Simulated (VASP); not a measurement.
**InP with r2SCAN: from relaxation to properties**

Aim: relax InP with r2SCAN, compute its properties on that cell and hold them against experiment. The steps: relaxing cell and atoms (r2SCAN), second relaxation, density, ELF and potential (r2SCAN), band structure (r2SCAN), total and projected DOS (r2SCAN), elastic constants (r2SCAN), electric field gradients (r2SCAN) and dielectric tensor and Born charges (r2SCAN). The start is a cell from a database of measured crystal structures.

Calculated with VASP 6.6.1; r2SCAN; plane waves and PAW (In_d, P).

Experimental background.

“Universal growth of ultra-thin III–V semiconductor single crystals” (2020, pmc:7414113) reports for InP, zinc blende, by Raman, 532 nm excitation (bulk InP reference crystal): Raman mode (TO, bulk) 306 cm⁻¹ [bulk reference spectrum shown in the supplement; assignment to TO implied by order].

The database entry behind the starting cell differs from later determinations by our own check (0.1 to 0.3 % short, probably kX units), so it need not match the best structure at ambient conditions.

**1. The starting structure**

Before any relaxation, the start is as follows. It takes space group F-43m (No. 216, cubic). The conventional cell has a = 5.861 Å, b = 5.861 Å, c = 5.861 Å, α = 90.00°, β = 90.00°, γ = 90.00°. In has 4 P at 2.54 Å nearest. P has 4 In at 2.54 Å nearest. Farther neighbours are not listed.

Structure file:

```cif
data_structure
_symmetry_space_group_name_H-M 'F-43m'
_symmetry_Int_Tables_number 216
_cell_length_a 5.8610
_cell_length_b 5.8610
_cell_length_c 5.8610
_cell_angle_alpha 90.000
_cell_angle_beta 90.000
_cell_angle_gamma 90.000
_cell_volume 201.33
loop_
_atom_site_label
_atom_site_type_symbol
_atom_site_symmetry_multiplicity
_atom_site_Wyckoff_symbol
_atom_site_fract_x
_atom_site_fract_y
_atom_site_fract_z
_atom_site_occupancy
In1 In 4 a 0.00000 0.00000 0.00000 1
P1 P 4 d 0.25000 0.25000 0.75000 1
```

**2. Relaxing cell and atoms (r2SCAN)**

Properties are meant for the cell that this level of theory prefers, so cell and atoms are relaxed first (ISIF = 3) until forces and stress are small; EDIFFG sets the threshold. r2SCAN adds the kinetic-energy density, costs more than a GGA and is run with LASPH.

The input, INCAR:

```
SYSTEM = InP
PREC = Accurate
ENCUT = 400
EDIFF = 1E-06
NELM = 100
ISMEAR = 0
SIGMA = 0.05
LREAL = .FALSE.
ALGO = Normal
METAGGA = R2SCAN
LASPH = .TRUE.
NBANDS = 15
LORBIT = 11
LWAVE = .FALSE.
LCHARG = .FALSE.
KPAR = 2
IBRION = 2
NSW = 60
ISIF = 3
EDIFFG = -0.01
```

The input, POSCAR:

```
InP
1.0
    0.0000000000      2.9305000000      2.9305000000
    2.9305000000      0.0000000000      2.9305000000
    2.9305000000      2.9305000000      0.0000000000
In P
1 1
Direct
    0.0000000000      0.0000000000      0.0000000000
    0.2500000000      0.2500000000      0.2500000000
```

The input, KPOINTS:

```
Automatic mesh
0
Gamma
6 6 6
0 0 0
```

The projector-augmented-wave data sets are In_d and P (PBE family, release 64).

The run is started by

```bash
> mpirun -np 2 vasp_std
```

The program printed:

```text
[banner, memory and clock lines left out]
running    2 mpi-ranks, on    1 nodes
 distrk:  each k-point on    1 cores,    2 groups
 distr:  one band on    1 cores,    1 groups

 POSCAR found type information on POSCAR InP
 POSCAR found :  2 types and       2 ions
|                                                                             |
|               ----> ADVICE to this user running VASP <----                  |
|                                                                             |
|     You enforced a specific xc type in the INCAR file but a different       |
|     [... a line on the potential file left out ...]
|     I HOPE YOU KNOW WHAT YOU ARE DOING!                                     |
|                                                                             |

 LDA part: xc-table for (None), standard interpolation
 POSCAR, INCAR and KPOINTS ok, starting setup
 FFT: planning ... GRIDC
 FFT: planning ... GRID_SOFT
 FFT: planning ... GRID
 WAVECAR not read
 entering main loop
       N       E                     dE             d eps       ncg     rms          rms(c)
DAV:   1     0.800662411689E+02    0.80066E+02   -0.74627E+03   487   0.114E+03
DAV:   2    -0.291767565219E+02   -0.10924E+03   -0.10527E+03   536   0.286E+02
DAV:   3    -0.356972071417E+02   -0.65205E+01   -0.64930E+01   627   0.746E+01
DAV:   4    -0.358809325517E+02   -0.18373E+00   -0.18368E+00   635   0.136E+01
DAV:   5    -0.358869165218E+02   -0.59840E-02   -0.59839E-02   710   0.185E+00    0.752E+00
DAV:   6    -0.322888081957E+02    0.35981E+01   -0.16900E+00   592   0.303E+01    0.396E+00
DAV:   7    -0.322710996993E+02    0.17708E-01   -0.28134E-01   550   0.414E+00    0.250E+00
DAV:   8    -0.322800695360E+02   -0.89698E-02   -0.17916E-02   641   0.125E+00    0.113E+00
DAV:   9    -0.322814782792E+02   -0.14087E-02   -0.23514E-03   569   0.402E-01    0.100E-01
DAV:  10    -0.322814918886E+02   -0.13609E-04   -0.39718E-04   662   0.222E-01    0.138E-01
DAV:  11    -0.322815204738E+02   -0.28585E-04   -0.35811E-05   684   0.496E-02    0.933E-02
DAV:  12    -0.322815191223E+02    0.13515E-05   -0.34991E-05   585   0.890E-02    0.604E-02
DAV:  13    -0.322815186977E+02    0.42461E-06   -0.22058E-06   634   0.117E-02
   1 F= -.32281519E+02 E0= -.32281519E+02  d E =-.322815E+02
 curvature:   0.00 expect dE= 0.000E+00 dE for cont linesearch  0.000E+00
 trial: gam= 0.00000 g(F)=  0.103E-44 g(S)=  0.186E-01 ort = 0.000E+00 (trialstep = 0.100E+01)
 search vector abs. value=  0.186E-01
 bond charge predicted
       N       E                     dE             d eps       ncg     rms          rms(c)
DAV:   1    -0.324831579013E+02   -0.20164E+00   -0.51089E+00   627   0.479E+01    0.323E+00
DAV:   2    -0.323135212278E+02    0.16964E+00   -0.32308E-01   599   0.128E+01    0.111E+00
DAV:   3    -0.322851133603E+02    0.28408E-01   -0.80385E-02   620   0.645E+00    0.892E-01
DAV:   4    -0.322857037346E+02   -0.59037E-03   -0.51351E-03   522   0.637E-01    0.954E-01
DAV:   5    -0.322849416384E+02    0.76210E-03   -0.92961E-04   522   0.267E-01    0.460E-01
DAV:   6    -0.322843662336E+02    0.57540E-03   -0.10058E-03   621   0.313E-01    0.124E-01
DAV:   7    -0.322843834799E+02   -0.17246E-04   -0.23343E-04   515   0.117E-01    0.846E-02
DAV:   8    -0.322843755260E+02    0.79539E-05   -0.53402E-05   557   0.717E-02    0.234E-02
DAV:   9    -0.322843726130E+02    0.29130E-05   -0.11148E-05   695   0.274E-02    0.447E-02
DAV:  10    -0.322843731577E+02   -0.54470E-06   -0.47326E-07   339   0.723E-03
   2 F= -.32284373E+02 E0= -.32284373E+02  d E =-.285446E-02
 trial-energy change:   -0.002854  1 .order   -0.003393   -0.018592    0.011806
 step:   0.5858(harm=  0.6116)  dis= 0.00000  next Energy=   -32.286856 (dE=-0.534E-02)
 bond charge predicted
       N       E                     dE             d eps       ncg     rms          rms(c)
DAV:   1    -0.323215979200E+02   -0.37225E-01   -0.83434E-01   613   0.182E+01    0.143E+00
DAV:   2    -0.322914418787E+02    0.30156E-01   -0.58904E-02   599   0.596E+00    0.441E-01
DAV:   3    -0.322869138550E+02    0.45280E-02   -0.11787E-02   634   0.254E+00    0.387E-01
DAV:   4    -0.322869857624E+02   -0.71907E-04   -0.71661E-04   508   0.246E-01    0.398E-01
DAV:   5    -0.322869892598E+02   -0.34974E-05   -0.77723E-05   659   0.866E-02    0.286E-01
DAV:   6    -0.322868319865E+02    0.15727E-03   -0.39404E-04   717   0.240E-01    0.156E-01
DAV:   7    -0.322867995924E+02    0.32394E-04   -0.26973E-04   590   0.132E-01    0.544E-02
DAV:   8    -0.322868036094E+02   -0.40170E-05   -0.15958E-05   592   0.446E-02    0.337E-02
DAV:   9    -0.322868056005E+02   -0.19911E-05   -0.46559E-06   713   0.283E-02    0.113E-02
DAV:  10    -0.322868060849E+02   -0.48432E-06   -0.38127E-07   282   0.854E-03
   3 F= -.32286806E+02 E0= -.32286806E+02  d E =-.528739E-02
 curvature:  -0.30 expect dE=-0.114E-05 dE for cont linesearch -0.114E-05
 trial: gam=-0.01400 g(F)=  0.372E-44 g(S)=  0.375E-05 ort = 0.264E-03 (trialstep = 0.917E+00)
 search vector abs. value=  0.856E-09
 reached required accuracy - stopping structural energy minimisation
```

It took 90 s on 2 MPI ranks of AMD EPYC 7R43, shared host; peak memory 0.25 GiB; 3 min of CPU time.

Lines that name or quote the potential files are left out of all logs, and their timing lines are given in words.

From OUTCAR (step 2):

```text
ion  position               nearest neighbor table
   1  0.000  0.000  0.000-   2 2.54   2 2.54   2 2.54   2 2.54
   2  0.250  0.250  0.250-   1 2.54   1 2.54   1 2.54   1 2.54

  LATTYP: Found a face centered cubic cell.
 ALAT       =     5.8610000000

 Subroutine GETGRP returns: Found 24 space group operations
 (whereof 24 operations were pure point group operations)

The static configuration has the point symmetry T_d .

 Found     16 irreducible k-points:

   k-points           NKPTS =     16   k-points in BZ     NKDIM =     16   number of bands    NBANDS=     15

   dimension x,y,z NGX =    28 NGY =   28 NGZ =   28
   dimension x,y,z NGXF=    56 NGYF=   56 NGZF=   56

   ENCUT  =  400.0 eV  29.40 Ry    5.42 a.u.   6.76  6.76  6.76*2*pi/ulx,y,z

   NELECT =      18.0000    total number of electrons

 k-points in reciprocal lattice and weights: Automatic mesh
   0.00000000  0.00000000  0.00000000       0.005
   0.16666667  0.00000000  0.00000000       0.037
   0.33333333  0.00000000  0.00000000       0.037
   0.50000000  0.00000000  0.00000000       0.019
   0.16666667  0.16666667  0.00000000       0.028
   0.33333333  0.16666667  0.00000000       0.111
   0.50000000  0.16666667  0.00000000       0.111
  -0.33333333  0.16666667  0.00000000       0.111
  -0.16666667  0.16666667  0.00000000       0.056
[...]
-0.33333333  0.33333333  0.16666667       0.111
  -0.33333333  0.50000000  0.16666667       0.056

 average (electrostatic) potential at core
       1-101.4382       2 -85.9431

 E-fermi :   5.0389

 k-point     1 :       0.0000    0.0000    0.0000
  band No.  band energies     occupation
    ...
      5      -9.6698      2.00000
      6      -7.0680      2.00000
      7       4.7835      2.00000
      8       4.7835      2.00000
      9       4.7835      2.00000
     10       5.8257      0.00000
     11       9.2206      0.00000
     12       9.2206      0.00000
     13       9.2206      0.00000
     14      13.7916      0.00000
    ...

 k-point     2 :       0.1667    0.0000    0.0000
  band No.  band energies     occupation
    ...
      5      -9.6692      2.00000
      6      -6.7486      2.00000
      7       2.6289      2.00000
      8       4.4805      2.00000
      9       4.4805      2.00000
     10       6.8928      0.00000
     11       9.6216      0.00000
     12       9.6661      0.00000
     13       9.6661      0.00000
     14      13.8317      0.00000
    ...

 k-point     3 :       0.3333    0.0000    0.0000
  band No.  band energies     occupation
    ...
      5      -9.6634      2.00000
      6      -5.9317      2.00000
      7       0.1940      2.00000
      8       4.0045      2.00000
      9       4.0045      2.00000
     10       6.7508      0.00000
     11      10.0046      0.00000
     12      10.0046      0.00000
     13      11.4504      0.00000
     14      14.1277      0.00000
    ...

  Total        0.0071982      0.0071982      0.0071982      0.0000000     -0.0000000      0.0000000
  in kB        0.2242739      0.2242739      0.2242739      0.0000000     -0.0000000      0.0000000
  external PRESSURE =       0.2242739 kB  Pullay stress =       0.0000000 kB

  energy-cutoff  :      400.00
  volume of cell :       51.42
      direct lattice vectors                 reciprocal lattice vectors
    -0.000000000  2.951490088  2.951490088    -0.169405956  0.169405956  0.169405956
     2.951490088  0.000000000  2.951490088     0.169405956 -0.169405956  0.169405956
     2.951490088  2.951490088  0.000000000     0.169405956  0.169405956 -0.169405956

 POSITION                                       TOTAL-FORCE (eV/Angst)
 -----------------------------------------------------------------------------------
      0.00000      0.00000      0.00000         0.000000      0.000000      0.000000
      1.47575      1.47575      1.47575        -0.000000     -0.000000     -0.000000
 -----------------------------------------------------------------------------------
    total drift:                                0.000003      0.000003      0.000003

  FREE ENERGIE OF THE ION-ELECTRON SYSTEM (eV)
  ---------------------------------------------------
  free  energy   TOTEN  =       -32.2868060849 eV

  energy  without entropy=      -32.2868060849  energy(sigma->0) =      -32.28680608

 reached required accuracy - stopping structural energy minimisation

 total charge
# of ion       s       p       d       tot
------------------------------------------
    1        0.814   0.782   9.900  11.497
    2        1.017   1.507   0.000   2.524
--------------------------------------------------
tot          1.831   2.290   9.900  14.022

[... 3 further parts left out ...]
```

CONTCAR:

```
InP
   1.00000000000000
    -0.0000000000000000    2.9514900875630095    2.9514900875630095
     2.9514900875630095    0.0000000000000000    2.9514900875630095
     2.9514900875630095    2.9514900875630095    0.0000000000000000
  In              P
     1     1
Direct
     0.0000000000000000    0.0000000000000000    0.0000000000000000
     0.2500000000000000    0.2500000000000000    0.2500000000000000
```

The gap is read on the k-mesh alone, so it is an upper bound where the band edges lie off the mesh. The PAW data sets were made with PBE, which is usual practice but a small mismatch for other functionals. The run keeps the 24 symmetry operations of its start, so it cannot find a distortion of lower symmetry.

Relaxation path:

```
step  energy less that of the first step (eV)  largest force (eV/Å)  pressure (GPa)  volume (Å³)
   1                                   0.0000                0.0000            1.61        50.33
   2                                  -0.0029                0.0000           -0.99        52.20
   3                                  -0.0053                0.0000            0.02        51.42
```

```
conventional cell, symmetrised  before  after  change
                         a (Å)   5.861  5.903  +0.7 %
                         b (Å)   5.861  5.903  +0.7 %
                         c (Å)   5.861  5.903  +0.7 %
              volume (Å³/atom)   25.17  25.71  +2.2 %
```

Final coordinates:

```
In P
1.0
     0.00000    2.95149    2.95149
     2.95149    0.00000    2.95149
     2.95149    2.95149    0.00000
In P
1 1
Direct
  0.00000 0.00000 0.00000
  0.25000 0.25000 0.25000
```

Numbers from this step:

```yaml
electrons: 18
bands: 15
irreducible_k_points: 16
symmetry_operations: 24
free_energy_toten: -32.29 eV
fermi_energy: 5.039 eV
pressure: 0.02243 GPa
metallic: no
valence_top_at_k: 0, 0, 0
conduction_bottom_at_k: 0, 0, 0
least_direct_gap_at_k: 0, 0, 0
scf_cycles_over_all_ionic_steps: 33
gap_on_the_k_mesh: 1.042 eV
least_direct_gap_on_the_k_mesh: 1.042 eV
```

It ends with forces that vanish by symmetry and a pressure of 0.02 GPa. The volume lies +2.2 % from that of the database's start.

[end of part 1 of 5]

[Lines on the potential files, build, host, timing and source positions are cut from VASP's logs without a mark.]

[Logs are printed without paths, hosts, clocks, repeated set-up lines and the standing remarks that a program may print on its own settings, such as how far it seeks lower states.]

[Hosts, paths, dates, database ids (printed as entryN), source tags and the programs' standing remarks are cut or masked in the printed files.]

[A measured line is paired with the nearest computed mode of its activity, which favours agreement.]

[In band tables of VASP the shares of atoms and orbitals are scaled to a sum of 1 inside the atoms' spheres.]
